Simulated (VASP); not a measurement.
Set up this calculation in VASP 6.6.1, as the native input.

- Task: single point
- Functional: PBE
- Potentials or basis: VASP PAW PBE potentials, release 64 (Y_sv, As)
- Cutoff: 520 eV
- k mesh: 2 × 2 × 2
- Occupations: gaussian, width 0.1 eV
- Spin: no spin polarisation
- Dipole correction: no
- Further INCAR settings: LREAL = Auto; ALGO = Fast; EDIFF = 1e-07; NBANDS = 74

The structure of Y8As7 (a cell with a defect) lies in POSCAR:

```
Y8As7
1.0
    0.0000000000      5.8482840000      5.8482840000
    5.8482840000      0.0000000000      5.8482840000
    5.8482840000      5.8482840000      0.0000000000
Y As
8 7
Direct
    0.0131932717     -0.0050768738     -0.0044358311
   -0.0132399521      0.0090445334      0.5017210177
    0.0051176550      0.4944639316     -0.0051364640
    0.0051188520      0.4944652996      0.5048002970
    0.5034034770     -0.0040828216      0.0294748853
    0.5034037335     -0.0040820521      0.4704506484
    0.4906275071      0.5123814097     -0.0018822615
    0.5045415031      0.4862556264      0.5042246580
    0.2371670904      0.2623466131      0.2498663711
    0.3238012210      0.1761991210      0.7496232228
    0.2467295535      0.7474318108      0.2635650902
    0.2467297245      0.7474319818      0.7415186232
    0.7523119602      0.2529870300      0.2358582449
    0.7523116182      0.2529863461      0.7580890395
    0.7691627151      0.7304631581      0.2498107137
```

One way to write it, as run:

INCAR

```
PREC     = Accurate       # precision mode
ENCUT    = 520            # plane-wave cutoff, eV
EDIFF    = 1E-7           # SCF threshold, eV
ISMEAR   = 0              # smearing method
SIGMA    = 0.1            # smearing width, eV
LREAL    = Auto         
LASPH    = True           # aspherical terms in the spheres
NELM     = 60             # most SCF steps
ALGO     = Fast           # electronic algorithm
ISIF     = 2              # what is computed and relaxed
LWAVE    = False          # write WAVECAR
LCHARG   = False          # write CHGCAR
GGA      = PE             # functional
NBANDS   = 74             # bands
```

KPOINTS

```
regular mesh
0
Gamma
  2 2 2
```

Potentials or basis: VASP PAW PBE potentials, release 64 (Y_sv, As).

Run with:

```console
$ cat potpaw_PBE.64/Y_sv/POTCAR potpaw_PBE.64/As/POTCAR > POTCAR
$ mpirun -np 1 vasp_std > vasp.out
```

It gave:

| Item | Value |
| --- | --- |
| Pressure | -1.2 GPa |
| Largest force | 1.711 eV/Å |
| Band gap on the k mesh | none (metal or under the smearing width) |

Caveat: the k mesh is coarse (spacing up to 0.47 Å⁻¹), so the values aren't converged.

Wall time 16 min on 1 thread of AMD EPYC 9R45 96-Core Processor (Zen 5), on a shared host, peak memory 0.63 GiB.
